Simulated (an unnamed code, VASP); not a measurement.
# CaF2 (Fluorite): VASP beside the unnamed code, part 2 of 2

Aim: how closely do two programs agree when they are given the same cell, functional and k mesh?

VASP 6.6.1 and the unnamed code.

So far. Step 4 (Side by side): The walks stopped with 0.01 GPa left in the unnamed code and 0.08 GPa in VASP; each walk ends within a tolerance, so the volume difference is uncertain by about these residues over the bulk modulus, most in soft cells.

## Step 5: unnamed code: relaxation of cell and atoms, HSE06

Level of this step: the unnamed code beside VASP: Kohn-Sham DFT, plane waves, HSE06 (unnamed code).

The relaxed volume is the usual yardstick between codes: its relative difference is about their pressure difference at one cell divided by the bulk modulus.

input.yaml reads:

```yaml
crystal:
  lattice:
    - [0.0, 2.731, 2.731]
    - [2.731, 0.0, 2.731]
    - [2.731, 2.731, 0.0]
  atoms:
    - { symbol: Ca, position: [0.0, 0.0, 0.0] }
    - { symbol: F, position: [0.75, 0.75, 0.75] }
    - { symbol: F, position: [0.25, 0.25, 0.25] }
hamiltonian:
  xc: { exchange: pbe, correlation: pbe, exx: { coeff: 0.25, omega: 0.2 } }
  pseudopotentials: { kind: paw }
kpoints:
  mp_grid: { grid: [5, 5, 5] }
scf:
  occupations: { method: gaussian, width: 0.03 }
relax:
  f_tol: 0.01
  max_steps: 60
  cell: { stress_tol: 0.05 }
output:
  forces: true
  stress: true
  write_density: true
  write_potential: true
  elf: true
  volumetric_format: npy
```

Command:

```sh
$ dft run input.yaml --threads 4 --pin off --max-ram 9216MiB --backend cpu --events-out ev --progress --plain --runs-dir out
```

Numbers of over 12 decimals in the logs are rounded to 6 here.

The log of the run:

```text
[...]
Crystal: 3 atoms, lattice volume = 40.738 Å³
Basis set: ecut = 420 eV, 821 PW (Γ), exchange–correlation on 54×54×54 points (8 copies of the dense FFT grid, shifted against one another)
Bands: 16, of which v1, the nominal top of the filled ones, is band 12 counted from 1 (11 counted from 0)
Symmetry: 48 space group operations
[...]
k-points: 10 of 125
[...]
guard bands above this table: 2 of the run's 16 bands. The solve was not asked for them (output.publish_guard_bands: true or output.eigenvalues: true publishes all)
--- Relaxed structure (2 steps of the walk, 2 accepted, 1 SCFs on fresh bases) ---
[...]
cell:  # Å, volume = 40.8403 Å³
    - [0, 2.733294, 2.733294]
    - [2.733294, 0, 2.733294]
    - [2.733294, 2.733294, 0]
  atoms:
    - { symbol: Ca, position: [0, 0, 0] }
    - { symbol: F, position: [0.75, 0.75, 0.75] }
    - { symbol: F, position: [0.250000, 0.250000, 0.250000] }
[key lines of the parts left out:]
Free energy (F): -3440.375045 eV
Fermi energy:    6.335343 eV
P = ⅓ Tr σ = 0.0470 GPa (0.470 kbar)
```

Elapsed: 17 s, on 4 threads of Intel Xeon Platinum 8488C (Sapphire Rapids), shared host; peak memory 0.76 GiB.

## Step 6: VASP: relaxation of cell and atoms, HSE06

The same cell, functional, mesh and smearing now go to VASP, with its own data sets and cutoff.

INCAR reads:

```
SYSTEM = CaF2
PREC = Accurate
ENCUT = 520
EDIFF = 1E-06
NELM = 100
ISMEAR = 0
SIGMA = 0.03
LREAL = .FALSE.
ALGO = Normal
LHFCALC = .TRUE.
AEXX = 0.25
GGA = PE
HFSCREEN = 0.2
LASPH = .TRUE.
NBANDS = 18
PRECFOCK = Fast
LORBIT = 11
LWAVE = .FALSE.
LCHARG = .FALSE.
KPAR = 2
IBRION = 2
NSW = 50
ISIF = 3
EDIFFG = -0.01
```

POSCAR reads:

```
CaF2
1.0
    0.0000000000      2.7310000000      2.7310000000
    2.7310000000      0.0000000000      2.7310000000
    2.7310000000      2.7310000000      0.0000000000
Ca F
1 2
Direct
    0.0000000000      0.0000000000      0.0000000000
    0.7500000000      0.7500000000      0.7500000000
    0.2500000000      0.2500000000      0.2500000000
```

KPOINTS reads:

```
Automatic mesh
0
Gamma
5 5 5
0 0 0
```

PAW data sets: Ca_sv and F (PBE family, release 64).

Command:

```sh
$ mpirun -np 2 vasp_std
```

The log of the run:

```text
[banner, memory and clock lines left out]
running    2 mpi-ranks, on    1 nodes
[...]
LDA part: xc-table for (Slater+PW92), standard interpolation
 found WAVECAR, reading the header
 POSCAR, INCAR and KPOINTS ok, starting setup
[...]
reading WAVECAR
 the WAVECAR file was read successfully
 initial charge from wavefunction
 entering main loop
       N       E                     dE             d eps       ncg     rms          rms(c)
DAV:   1    -0.206608945415E+02   -0.20661E+02   -0.83897E-01   416   0.827E+00    0.126E+00
DAV:   2    -0.206250599877E+02    0.35835E-01   -0.10263E-01   372   0.338E+00    0.446E-01
DAV:   3    -0.206229805643E+02    0.20794E-02   -0.36455E-02   412   0.142E+00    0.304E-01
DAV:   4    -0.206230858825E+02   -0.10532E-03   -0.12498E-03   486   0.298E-01    0.195E-01
DAV:   5    -0.206227462929E+02    0.33959E-03   -0.55080E-04   400   0.214E-01    0.873E-02
DAV:   6    -0.206226937612E+02    0.52532E-04   -0.72540E-05   422   0.858E-02    0.458E-02
[...]
1 F= -.20622665E+02 E0= -.20622665E+02  d E =-.206227E+02
[...]
N       E                     dE             d eps       ncg     rms          rms(c)
DAV:   1    -0.206339337677E+02   -0.11268E-01   -0.29128E-01   420   0.537E+00    0.804E-01
DAV:   2    -0.206248311162E+02    0.91027E-02   -0.16930E-02   484   0.106E+00    0.337E-01
DAV:   3    -0.206234519418E+02    0.13792E-02   -0.73534E-03   394   0.696E-01    0.117E-01
DAV:   4    -0.206232943352E+02    0.15761E-03   -0.10469E-03   570   0.265E-01    0.396E-02
DAV:   5    -0.206232862131E+02    0.81222E-05   -0.26991E-04   606   0.134E-01    0.211E-02
DAV:   6    -0.206233047830E+02   -0.18570E-04   -0.45096E-05   632   0.424E-02    0.185E-02
DAV:   7    -0.206233110615E+02   -0.62785E-05   -0.76672E-06   596   0.143E-02    0.126E-02
DAV:   8    -0.206233131059E+02   -0.20444E-05   -0.14548E-06   364   0.799E-03    0.790E-03
DAV:   9    -0.206233135288E+02   -0.42291E-06   -0.95996E-07   372   0.587E-03
   2 F= -.20623314E+02 E0= -.20623314E+02  d E =-.648189E-03
 trial-energy change:   -0.000648  1 .order   -0.000641   -0.001348    0.000065
 step:   0.9550(harm=  0.9538)  dis= 0.00000  next Energy=   -20.623315 (dE=-0.650E-03)
 reached required accuracy - stopping structural energy minimisation
```

Parts of OUTCAR (step 6):

```text
  Total       -0.0080967     -0.0080967     -0.0080967      0.0000000      0.0000000      0.0000000
  in kB       -0.3158821     -0.3158821     -0.3158821      0.0000000      0.0000000      0.0000000
  external PRESSURE =      -0.3158821 kB  Pullay stress =       0.0000000 kB

 POSITION                                       TOTAL-FORCE (eV/Angst)
 -----------------------------------------------------------------------------------
      2.73834      5.47668      2.73834         0.000000     -0.000000      0.000000
      4.10751      4.10751      4.10751         0.000000      0.000000      0.000000
      1.36917      1.36917      1.36917        -0.000000     -0.000000     -0.000000
 -----------------------------------------------------------------------------------
    total drift:                                0.000000      0.000000      0.000000

  FREE ENERGIE OF THE ION-ELECTRON SYSTEM (eV)
  ---------------------------------------------------
  free  energy   TOTEN  =       -20.6233135288 eV

  energy  without entropy=      -20.6233135288  energy(sigma->0) =      -20.62331353

[... 1 part as in an earlier step ...]

[... 3 further parts left out ...]
[key lines of the parts left out:]
E-fermi :  -2.4933
```

## Step 7: Side by side

What differs besides the data sets and the points named for the pairs above, as far as they apply: exact exchange at q = 0 is treated differently, which shows on coarse meshes; the cutoff is 420 eV in the unnamed code and 520 eV in VASP; VASP takes a coarser grid for exact exchange (PRECFOCK = Fast). Total energies have different zeros and are not compared.

Both answers:

| quantity | unnamed code | VASP | difference |
| --- | --- | --- | --- |
| volume (Å³) | 40.84 | 41.07 | -0.55 % |
| edge a after relaxation, in the typed setting (Å) | 3.865 | 3.873 | -0.18 % |

The walks stopped with 0.05 GPa left in the unnamed code and -0.03 GPa in VASP; each walk ends within a tolerance, so the volume difference is uncertain by about these residues over the bulk modulus, most in soft cells.

## Step 8: Outcome

| Item | Value |
| --- | --- |
| difference in volume (relaxation of cell and atoms, r2SCAN) | -0.60 % |
| difference in volume (relaxation of cell and atoms, HSE06) | -0.55 % |

What this shows: The difference in volume is -0.60 % (relaxation of cell and atoms, r2SCAN), within the 1.2 % picked in this series as the mark of a large difference, as far as the stopping tolerances let one tell. Differences of this kind measure data sets and numerical settings, not the functional's error against experiment.

[Lines on the potential files, build, host, timing and source positions are cut from VASP's logs without a mark.]

[Logs are printed without paths, hosts, clocks, repeated set-up lines and the standing remarks that a program may print on its own settings, such as how far it seeks lower states.]

[Hosts, paths, dates, database ids (printed as entryN), source tags and the programs' standing remarks are cut or masked in the printed files.]
